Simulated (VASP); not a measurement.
# InPt3 (Pm-3m) in VASP: vibrations by perturbation theory with PBEsol

Aim: the vibrations by perturbation theory of InPt3 with PBEsol.

All numbers are computed with VASP 6.6.1; they aren't measurements. Logs are shortened: lines on timing, memory, paths and dates and some standing lists are left out, and cuts for length are marked.

## 1. The cell of the first run

Symmetry: Pm-3m, No. 221, cubic system. The conventional cell has a = 3.988 Å, b = 3.988 Å, c = 3.988 Å, α = 90.00°, β = 90.00°, γ = 90.00°. In (site symmetry m-3m) has 12 Pt at 2.82 Å within 3.7 Å. Within 3.7 Å of Pt (site symmetry 4/mmm) lie 4 In at 2.82 Å and 8 Pt at 2.82 Å.

## 2. Vibrations by perturbation theory, PBEsol

Input file INCAR:

```
ALGO     = Normal         # electronic algorithm
EDIFF    = 1E-8           # SCF threshold, eV
ENCUT    = 500            # plane-wave cutoff, eV
GGA      = PS             # functional
GGA_COMPAT= F            
IBRION   = 8              # ionic algorithm
ISIF     = 2              # what is computed and relaxed
ISMEAR   = -1             # smearing method
LASPH    = T              # aspherical terms in the spheres
LCHARG   = F              # write CHGCAR
LREAL    = F              # projectors in reciprocal space
LWAVE    = F              # write WAVECAR
NBANDS   = 30             # bands
NELM     = 120            # most SCF steps
NSW      = 1              # ionic steps
PREC     = Accurate       # precision mode
SIGMA    = 0.05           # smearing width, eV
```

Input file KPOINTS:

```
k-points
0
Gamma
  7 7 7
```

Input file POSCAR:

```
InPt3
1.0
    3.9880000000      0.0000000000      0.0000000000
    0.0000000000      3.9880000000      0.0000000000
    0.0000000000      0.0000000000      3.9880000000
In Pt
1 3
Direct
    0.0000000000      0.0000000000      0.0000000000
    0.5000000000      0.5000000000      0.0000000000
    0.0000000000      0.5000000000      0.5000000000
    0.5000000000      0.0000000000      0.5000000000
```

Potentials or basis: VASP PAW PBE potentials, release 64 (In_d, Pt).

Started as:

```console
cat potpaw_PBE.64/In_d/POTCAR potpaw_PBE.64/Pt/POTCAR > POTCAR
mpirun -np 1 vasp_std > vasp.out
```

OUTCAR:

```text
EDIFF = 1E-8
   ENCUT = 500
   GGA = PS
   IBRION = 8
   ISIF = 2
   ISMEAR = -1
   LASPH = T
   LREAL = F
   NELM = 120
   NSW = 1
   PREC = Accurate

 ion  position               nearest neighbor table
   1  0.000  0.000  0.000-   2 2.82   3 2.82   4 2.82   3 2.82   4 2.82   2 2.82   3 2.82   3 2.82
                             2 2.82   4 2.82   4 2.82   2 2.82
   2  0.500  0.500  0.000-   1 2.82   3 2.82   4 2.82   3 2.82   4 2.82   1 2.82   4 2.82   4 2.82
                             1 2.82   3 2.82   3 2.82   1 2.82
   3  0.000  0.500  0.500-   1 2.82   2 2.82   4 2.82   1 2.82   2 2.82   1 2.82   4 2.82   1 2.82
                             2 2.82   4 2.82   2 2.82   4 2.82
   4  0.500  0.000  0.500-   1 2.82   2 2.82   3 2.82   1 2.82   2 2.82   2 2.82   3 2.82   2 2.82
                             1 2.82   3 2.82   1 2.82   3 2.82

  LATTYP: Found a simple cubic cell.
 ALAT       =     3.9880000000

  Lattice vectors:

 A1 = (   3.9880000000,   0.0000000000,   0.0000000000)
 A2 = (   0.0000000000,   3.9880000000,   0.0000000000)
 A3 = (   0.0000000000,   0.0000000000,   3.9880000000)

Analysis of symmetry for initial positions (statically):
=====================================================================
 Subroutine PRICEL returns:
 Original cell was already a primitive cell.

 Routine SETGRP: Setting up the symmetry group for a
 simple cubic supercell.

 Subroutine GETGRP returns: Found 48 space group operations
 (whereof 48 operations were pure point group operations)
 out of a pool of 48 trial point group operations.

The static configuration has the point symmetry O_h .

Analysis of symmetry for dynamics (positions and initial velocities):
=====================================================================
 Subroutine PRICEL returns:
 Original cell was already a primitive cell.

 Routine SETGRP: Setting up the symmetry group for a
 simple cubic supercell.
[... 852 lines left out ...]

  energy  without entropy=      -25.3463357087  energy(sigma->0) =      -25.35996058

[... ionic steps 2 to 3 ...]

--------------------------------------- Ionic step        4  -------------------------------------------

------------------------ aborting loop because EDIFF is reached ----------------------------------------
[... 7 lines left out ...]
[... ionic steps 8 to 8 ...]

--------------------------------------- Ionic step        9  -------------------------------------------

 Free energy of the ion-electron system (eV)
  ---------------------------------------------------
  ---------------------------------------------------
  free energy    TOTEN  =        -0.25437817 eV

  energy without entropy =       -0.25437817

------------------------ aborting loop because EDIFF is reached ----------------------------------------

 INTERNAL STRAIN TENSOR  FOR ION    2  DIRECTION 3   (eV/Angst):
 -----------------------------------------------------------------------------
     0.05136  0.00000 -0.00000
     0.00000  0.05136  0.00000
     0.00000  0.00000 -0.09525

 INTERNAL STRAIN TENSOR FOR ION    4 for displacements in x,y,z  (eV/Angst):
          X           Y           Z          XY          YZ          ZX
  --------------------------------------------------------------------------------
  x     0.00000     0.00000     0.00000     0.00000     0.00000     0.00000
  y     0.00000     0.00000     0.00000     0.00000     0.00000     0.00000
  z     0.00000     0.00000     0.00000     0.00000     0.00000     0.00000

 SECOND DERIVATIVES (NOT SYMMETRIZED)
 ------------------------------------
               1X          1Y          1Z          2X          2Y          2Z          3X          3Y          3Z          4X          4Y          4Z
  1X    -8.383673   -0.000000   -0.000000    5.018413    0.000000    0.000000   -1.653152   -0.000000   -0.000000    5.018413   -0.000000    0.000000
  1Y    -0.000000   -8.383673    0.000000    0.000000    5.018413    0.000000    0.000000    5.018413    0.000000   -0.000000   -1.653152    0.000000
  1Z    -0.000000   -0.000000   -8.383673   -0.000000   -0.000000   -1.653152   -0.000000    0.000000    5.018413    0.000000   -0.000000    5.018413
  2X     5.010153    0.000000    0.000000   -9.265535    0.000000    0.000000    6.011113    0.000000    0.000000   -1.755731    0.000000    0.000000
  2Y     0.000000    5.010153    0.000000    0.000000   -9.265535    0.000000    0.000000   -1.755731    0.000000    0.000000    6.011113    0.000000
  2Z    -0.000000    0.000000   -1.659893    0.000000    0.000000  -10.361337   -0.000000   -0.000000    6.010615   -0.000000    0.000000    6.010615
  3X    -1.659893    0.000000    0.000000    6.010615    0.000000   -0.000000  -10.361337   -0.000000   -0.000000    6.010615   -0.000000   -0.000000
  3Y     0.000000    5.010153    0.000000    0.000000   -1.755731    0.000000    0.000000   -9.265535    0.000000    0.000000    6.011113    0.000000
  3Z     0.000000    0.000000    5.010153    0.000000    0.000000    6.011113    0.000000    0.000000   -9.265535    0.000000    0.000000   -1.755731
  4X     5.010153    0.000000    0.000000   -1.755731    0.000000    0.000000    6.011113    0.000000    0.000000   -9.265535    0.000000    0.000000
  4Y     0.000000   -1.659893   -0.000000    0.000000    6.010615   -0.000000   -0.000000    6.010615   -0.000000   -0.000000  -10.361337   -0.000000
  4Z     0.000000    0.000000    5.010153    0.000000    0.000000    6.011113    0.000000    0.000000   -1.755731    0.000000    0.000000   -9.265535

 Eigenvectors and eigenvalues of the dynamical matrix
 ----------------------------------------------------

   1 f  =    5.665157 THz    35.595228 2PiTHz  188.969281 cm-1    23.429194 meV
             X         Y         Z           dx          dy          dz
      0.000000  0.000000  0.000000     0.022264    0.612942    0.000000
      1.994000  1.994000  0.000000    -0.016680   -0.459206    0.000000
      0.000000  1.994000  1.994000     0.016295   -0.459206   -0.000000
      1.994000  0.000000  1.994000    -0.016680    0.448603   -0.000000
[... 71 lines left out ...]
  12 f/i=    0.002638 THz     0.016572 2PiTHz    0.087978 cm-1     0.010908 meV
             X         Y         Z           dx          dy          dz
      0.000000  0.000000  0.000000    -0.108010   -0.388162    0.034774
      1.994000  1.994000  0.000000    -0.141000   -0.506717    0.045423
      0.000000  1.994000  1.994000    -0.141086   -0.506717    0.045395
      1.994000  0.000000  1.994000    -0.141000   -0.507029    0.045395

--------------------------------------------------------------------------------------------------------

 ELASTIC MODULI CONTR FROM IONIC RELAXATION (kBar)
 Direction    XX          YY          ZZ          XY          YZ          ZX
 --------------------------------------------------------------------------------
 XX           0.0000      0.0000      0.0000      0.0000      0.0000      0.0000
 YY           0.0000      0.0000      0.0000      0.0000      0.0000      0.0000
 ZZ           0.0000      0.0000      0.0000      0.0000      0.0000      0.0000
 XY           0.0000      0.0000      0.0000      0.0000      0.0000      0.0000
 YZ           0.0000      0.0000      0.0000      0.0000      0.0000      0.0000
 ZX           0.0000      0.0000      0.0000      0.0000      0.0000      0.0000
 --------------------------------------------------------------------------------
```

OSZICAR:

```text
N       E                     dE             d eps       ncg     rms          rms(c)
DAV:   1     0.374551027995E+03    0.37455E+03   -0.19805E+04  1244   0.168E+03
DAV:   2     0.623559182548E+01   -0.36832E+03   -0.34651E+03  1300   0.428E+02
DAV:   3    -0.258324844045E+02   -0.32068E+02   -0.30868E+02  1320   0.119E+02
DAV:   4    -0.267623513694E+02   -0.92987E+00   -0.92759E+00  1406   0.190E+01
[... 71 lines left out ...]
RMM:   8    -0.254382224923E+00    0.27411E-05    0.46692E-08  4314   0.257E-03    0.962E-04
RMM:   9    -0.254378458796E+00    0.37661E-05   -0.11857E-08  4721   0.110E-03    0.201E-04
RMM:  10    -0.254378540205E+00   -0.81409E-07   -0.21664E-08  4409   0.448E-04    0.138E-04
RMM:  11    -0.254378173897E+00    0.36631E-06   -0.54510E-09  4741   0.216E-04    0.656E-05
RMM:  12    -0.254378172210E+00    0.16865E-08   -0.20696E-09  4604   0.132E-04    0.385E-05
 Linear response finished
```

Run time: 13 min. Hardware: 1 thread of Intel Xeon 8259CL, shared host; peak memory 0.36 GiB.

What came out:

```
Highest phonon frequency at Γ : 189 cm⁻¹
```

Phonon frequencies in cm⁻¹ (negative: imaginary):
| q point | frequencies |
| --- | --- |
| (0.000, 0.000, 0.000) | 0 0 0 102 102 102 118 118 118 189 189 189 |

Caveat: spin-orbit coupling is left out, which moves the levels of the heavy elements.
